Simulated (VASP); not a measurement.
# Shielding tensors and field gradients of PNF2

Wanted: the shieldings and field gradients at the nuclei of PNF2. The cell has space group Cmc2_1. The start is a cell from a database of measured crystal structures.

Main program and level: VASP 6.6.1; LDA; plane waves and PAW (P, F, N), in the first sound run; inputs show where later runs differ.

## 1. Starting point

Symmetry: Cmc2_1, No. 36, orthorhombic system. The conventional cell has a = 8.690 Å, b = 5.380 Å, c = 4.860 Å, α = 90.00°, β = 90.00°, γ = 90.00°. Nearest to P lie 2 F at 1.46 Å and 2 N at 1.46 to 1.52 Å. Nearest to F lie 1 P at 1.46 Å. Nearest to N lie 2 P at 1.46 to 1.52 Å. Farther neighbours and most contacts between anions are not listed.

Structure file:

```xyz
8
Lattice="4.3450 -2.6900 0.0000 4.3450 2.6900 0.0000 0.0000 0.0000 4.8600" Properties=species:S:1:pos:R:3 pbc="T T T"
P     4.3450   -1.9960    2.4300
P     4.3450    1.9960    0.0000
F     5.4312   -1.0814    2.0995
F     3.2587    1.0814    4.5295
F     3.2587   -1.0814    2.0995
F     5.4312    1.0814    4.5295
N     4.3450    2.2327    1.4434
N     4.3450   -2.2327    3.8734
```

## 2. Ground state

Linear response needs an insulator, so the gap is checked first.

INCAR reads:

```
SYSTEM = PNF2
PREC = Accurate
ENCUT = 520
EDIFF = 1E-07
NELM = 100
ISMEAR = 0
SIGMA = 0.01
LREAL = .FALSE.
ALGO = Normal
GGA = CA
NBANDS = 32
LORBIT = 11
LWAVE = .FALSE.
LCHARG = .FALSE.
KPAR = 4
```

POSCAR reads:

```
PNF2
1.0
    4.3450000000     -2.6900000000      0.0000000000
    4.3450000000      2.6900000000      0.0000000000
    0.0000000000      0.0000000000      4.8600000000
P F N
2 4 2
Direct
    0.8710000000      0.1290000000      0.5000000000
    0.1290000000      0.8710000000      0.0000000000
    0.8260000000      0.4240000000      0.4320000000
    0.1740000000      0.5760000000      0.9320000000
    0.5760000000      0.1740000000      0.4320000000
    0.4240000000      0.8260000000      0.9320000000
    0.0850000000      0.9150000000      0.2970000000
    0.9150000000      0.0850000000      0.7970000000
```

KPOINTS reads:

```
Automatic mesh
0
Gamma
4 4 4
0 0 0
```

Potentials, in the order of the species: P, F and N (PBE family, release 64).

The run is started by

```bash
$ mpirun -np 4 vasp_std
```

What it wrote:

```text
[banner, memory and clock lines left out]
running    4 mpi-ranks, on    1 nodes
 distrk:  each k-point on    1 cores,    4 groups
 distr:  one band on    1 cores,    1 groups

 POSCAR found type information on POSCAR P F N
 POSCAR found :  3 types and       8 ions
|                                                                             |
|               ----> ADVICE to this user running VASP <----                  |
|                                                                             |
|     You enforced a specific xc type in the INCAR file but a different       |
|     [... a line on the potential file left out ...]
|     I HOPE YOU KNOW WHAT YOU ARE DOING!                                     |
|                                                                             |

 LDA part: xc-table for (Slater(with rela. corr.)+CA(PZ))
 , standard interpolation
 POSCAR, INCAR and KPOINTS ok, starting setup
 FFT: planning ... GRIDC
 FFT: planning ... GRID_SOFT
 FFT: planning ... GRID
 WAVECAR not read
 entering main loop
       N       E                     dE             d eps       ncg     rms          rms(c)
DAV:   1     0.326229998424E+03    0.32623E+03   -0.26039E+04  1344   0.139E+03
DAV:   2    -0.404554868866E+02   -0.36669E+03   -0.35719E+03  1736   0.339E+02
DAV:   3    -0.594673047747E+02   -0.19012E+02   -0.18931E+02  1680   0.828E+01
DAV:   4    -0.596772200008E+02   -0.20992E+00   -0.20978E+00  1624   0.972E+00
DAV:   5    -0.596805654276E+02   -0.33454E-02   -0.33447E-02  1680   0.117E+00    0.329E+01
DAV:   6    -0.525543810181E+02    0.71262E+01   -0.20164E+01  1536   0.263E+01    0.171E+01
DAV:   7    -0.524133635269E+02    0.14102E+00   -0.26178E+00  1680   0.879E+00    0.527E+00
DAV:   8    -0.523479607779E+02    0.65403E-01   -0.25612E-01  1568   0.286E+00    0.227E+00
DAV:   9    -0.523373022372E+02    0.10659E-01   -0.26517E-02  1672   0.117E+00    0.262E-01
DAV:  10    -0.523375831481E+02   -0.28091E-03   -0.51312E-03  1584   0.395E-01    0.148E-01
DAV:  11    -0.523376092128E+02   -0.26065E-04   -0.10522E-03  1656   0.234E-01    0.696E-02
DAV:  12    -0.523375917545E+02    0.17458E-04   -0.17631E-04  1656   0.912E-02    0.223E-02
DAV:  13    -0.523375857027E+02    0.60519E-05   -0.69484E-05  1656   0.521E-02    0.121E-02
DAV:  14    -0.523375859263E+02   -0.22366E-06   -0.60491E-06  1640   0.172E-02    0.382E-03
DAV:  15    -0.523375860205E+02   -0.94205E-07   -0.21343E-07  1480   0.292E-03
   1 F= -.52337586E+02 E0= -.52337586E+02  d E =-.732155E-55
```

Run time: 15 s. Hardware: 4 MPI ranks of Intel Xeon 6975P-C (Granite Rapids), shared host; peak memory 0.86 GiB; 59 s of CPU time.

The logs omit lines about the potential files and the build; timing stands in the text.

Parts of OUTCAR (step 2):

```text
ion  position               nearest neighbor table
   1  0.871  0.129  0.500-   3 1.46   5 1.46   8 1.46   7 1.52   2 2.80   2 2.80
   2  0.129  0.871  0.000-   4 1.46   6 1.46   7 1.46   8 1.52   1 2.80   1 2.80
   3  0.826  0.424  0.432-   1 1.46
   4  0.174  0.576  0.932-   2 1.46
   5  0.576  0.174  0.432-   1 1.46
   6  0.424  0.826  0.932-   2 1.46
   7  0.085  0.915  0.297-   2 1.46   1 1.52
   8  0.915  0.085  0.797-   1 1.46   2 1.52

  LATTYP: Found a base centered orthorhombic cell.
 ALAT       =     5.3800000000
 B/A-ratio  =     1.6152416357
 C/A-ratio  =     0.9033457249

 Subroutine GETGRP returns: Found  4 space group operations
 (whereof  2 operations were pure point group operations)

The static configuration has the point symmetry C_1h.
 The point group associated with its full space group is C_2v.

 Found     21 irreducible k-points:

   k-points           NKPTS =     21   k-points in BZ     NKDIM =     21   number of bands    NBANDS=     32

   dimension x,y,z NGX =    40 NGY =   40 NGZ =   36
   dimension x,y,z NGXF=    80 NGYF=   80 NGZF=   72

   ENCUT  =  520.0 eV  38.22 Ry    6.18 a.u.   9.50  9.50  9.04*2*pi/ulx,y,z

   NELECT =      48.0000    total number of electrons

 k-points in reciprocal lattice and weights: Automatic mesh
   0.00000000  0.00000000  0.00000000       0.016
   0.25000000  0.00000000  0.00000000       0.062
   0.50000000  0.00000000  0.00000000       0.031
   0.25000000  0.25000000  0.00000000       0.031
   0.50000000  0.25000000  0.00000000       0.062
  -0.25000000  0.25000000  0.00000000       0.031
   0.50000000  0.50000000  0.00000000       0.016
   0.00000000  0.00000000  0.25000000       0.031
   0.25000000  0.00000000  0.25000000       0.125
[...]
-0.25000000  0.25000000  0.50000000       0.031
   0.50000000  0.50000000  0.50000000       0.016

 average (electrostatic) potential at core
       1 -89.3062       2 -89.3062       3 -80.0313       4 -80.0313       5 -80.0313
       6 -80.0313       7 -66.5466       8 -66.5466

 E-fermi :  -0.3449

 k-point     1 :       0.0000    0.0000    0.0000
  band No.  band energies     occupation
    ...
     20      -4.3141      2.00000
     21      -2.7670      2.00000
     22      -2.2360      2.00000
     23      -0.7668      2.00000
     24      -0.4550      2.00000
     25       5.5383      0.00000
     26       6.3002      0.00000
     27       8.6366      0.00000
     28       9.4013      0.00000
     29      10.7978      0.00000
    ...

 k-point     2 :       0.2500    0.0000    0.0000
  band No.  band energies     occupation
    ...
     20      -4.3287      2.00000
     21      -2.8792      2.00000
     22      -2.1674      2.00000
     23      -0.7358      2.00000
     24      -0.4964      2.00000
     25       6.1265      0.00000
     26       6.2910      0.00000
     27       8.4491      0.00000
     28       9.5907      0.00000
     29       9.6965      0.00000
    ...

 k-point     3 :       0.5000    0.0000    0.0000
  band No.  band energies     occupation
    ...
     20      -4.3270      2.00000
     21      -2.9724      2.00000
     22      -2.0946      2.00000
     23      -0.7047      2.00000
     24      -0.5368      2.00000
     25       6.1521      0.00000
     26       7.2468      0.00000
     27       8.0511      0.00000
     28       8.8941      0.00000
     29       9.8592      0.00000
    ...

  Total       16.7799776     14.7637279     18.4864028      0.0000000      0.0000000      0.0000000
  in kB      236.6429837    208.2084204    260.7081862      0.0000000      0.0000000      0.0000000
  external PRESSURE =     235.1865301 kB  Pullay stress =       0.0000000 kB

  energy-cutoff  :      520.00
  volume of cell :      113.61
      direct lattice vectors                 reciprocal lattice vectors
     4.345000000 -2.690000000  0.000000000     0.115074799 -0.185873606  0.000000000
     4.345000000  2.690000000  0.000000000     0.115074799  0.185873606  0.000000000
     0.000000000  0.000000000  4.860000000     0.000000000  0.000000000  0.205761317

 POSITION                                       TOTAL-FORCE (eV/Angst)
 -----------------------------------------------------------------------------------
      4.34500     -1.99598      2.43000         0.000000     -1.964441     -1.507068
      4.34500      1.99598      0.00000         0.000000      1.964441     -1.507068
      5.43125     -1.08138      2.09952         4.071489      2.777235     -1.040531
      3.25875      1.08138      4.52952        -4.071489     -2.777235     -1.040531
      3.25875     -1.08138      2.09952        -4.071489      2.777235     -1.040531
      5.43125      1.08138      4.52952         4.071489     -2.777235     -1.040531
      4.34500      2.23270      1.44342         0.000000     -0.529652      3.588129
      4.34500     -2.23270      3.87342         0.000000      0.529652      3.588129
 -----------------------------------------------------------------------------------
    total drift:                               -0.000001     -0.000000      0.000828

  FREE ENERGIE OF THE ION-ELECTRON SYSTEM (eV)
  ---------------------------------------------------
  free  energy   TOTEN  =       -52.3375860205 eV

  energy  without entropy=      -52.3375860205  energy(sigma->0) =      -52.33758602

 total charge
# of ion       s       p       d       tot
------------------------------------------
    1        0.944   1.692   0.000   2.636
    2        0.944   1.692   0.000   2.636
    3        1.748   4.464   0.000   6.212
    4        1.748   4.464   0.000   6.212
    5        1.748   4.464   0.000   6.212
    6        1.748   4.464   0.000   6.212
    7        1.238   2.903   0.000   4.142
    8        1.238   2.903   0.000   4.142
--------------------------------------------------
tot         11.356  27.046   0.000  38.402

[... 3 further parts left out ...]
```

The gap is read on the k-mesh alone, so it is an upper bound where the band edges lie off the mesh. The PAW data sets were made with PBE, though LDA sets exist; this is a small mismatch.

A gap read on the k-mesh alone can miss the band edges.

Numbers from this step:

```
free energy (TOTEN)            : -52.3376 eV
Fermi energy                   : -0.3449 eV
pressure                       : 23.52 GPa
gap on the k-mesh              : 5.992 eV
least direct gap on the k-mesh : 5.993 eV
```

The cell has a gap of 5.99 eV on this mesh and a pressure of +23.5 GPa, which holds the misfit of the given cell and coordinates with this functional, and any error of cutoff, mesh and data sets. Forces of up to 5.0 eV/Å remain in these settings, which points to faulty coordinates in the entry.

(Part 1 of 5 ends here.)

[Lines on the potential files, build, host, timing and source positions are cut from VASP's logs without a mark.]

[Logs are printed without paths, hosts, clocks, repeated set-up lines and the standing remarks that a program may print on its own settings, such as how far it seeks lower states.]

[Hosts, paths, dates, database ids (printed as entryN), source tags and the programs' standing remarks are cut or masked in the printed files.]
